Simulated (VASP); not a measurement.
A run of VASP 6.6.1:

Contents of POSCAR:

```
BaC2
1.0
    3.7756500000     -2.3542000000     -0.0031900000
    3.7756500000      2.3542000000     -0.0031900000
   -2.8462100000      0.0000000000      7.7032400000
Ba C
2 4
Direct
    0.8134800000      0.1865200000      0.7500000000
    0.1865200000      0.8134800000      0.2500000000
    0.5883400000      0.8922400000      0.9451000000
    0.1077600000      0.4116600000      0.5549000000
    0.8922400000      0.5883400000      0.4451000000
    0.4116600000      0.1077600000      0.0549000000
```

The input INCAR.step1:

```
SYSTEM = BaC2
PREC = Accurate ; ENCUT = 520
EDIFF = 1E-5 ; ISMEAR = 0
SIGMA = 0.02 ; LREAL = .FALSE.
LASPH = .TRUE. ; NELM = 100
ALGO = Normal ; ISIF = 2
LWAVE = .TRUE. ; LCHARG = .FALSE.
NBANDS = 27 ; GGA = PE
```

Contents of INCAR.step2:

```
SYSTEM = BaC2
PREC = Accurate ; ENCUT = 520
EDIFF = 1E-6 ; ISMEAR = 0
SIGMA = 0.02 ; LREAL = .FALSE.
LASPH = .TRUE. ; NELM = 100
ALGO = Normal ; ISIF = 2
LWAVE = .FALSE. ; LCHARG = .FALSE.
GGA = PE ; LHFCALC = .TRUE.
AEXX = 0.25 ; PRECFOCK = Fast
HFRCUT = -1 ; NBANDS = 27
ISTART = 1
```

Contents of KPOINTS:

```
regular mesh
0
G
  4 4 2
  0 0 0
```

Potentials or basis: VASP PAW PBE potentials, release 64 (Ba_sv, C).

Run with:

```bash
$ cat potpaw_PBE.64/Ba_sv/POTCAR potpaw_PBE.64/C/POTCAR > POTCAR
$ cp INCAR.step1 INCAR
$ mpirun -np 1 vasp_std > vasp.out
$ cp INCAR.step2 INCAR
$ mpirun -np 1 vasp_std > vasp.out
```

Hardware: 1 thread of Intel(R) Xeon(R) Platinum 8488C (Sapphire Rapids) (shared host).

Problem. How long does it take, and how much memory?

Solution. Wall time 18 min on 1 thread of Intel(R) Xeon(R) Platinum 8488C (Sapphire Rapids), on a shared host, peak memory 0.31 GiB. Counts: scf iterations 10, k points 14.
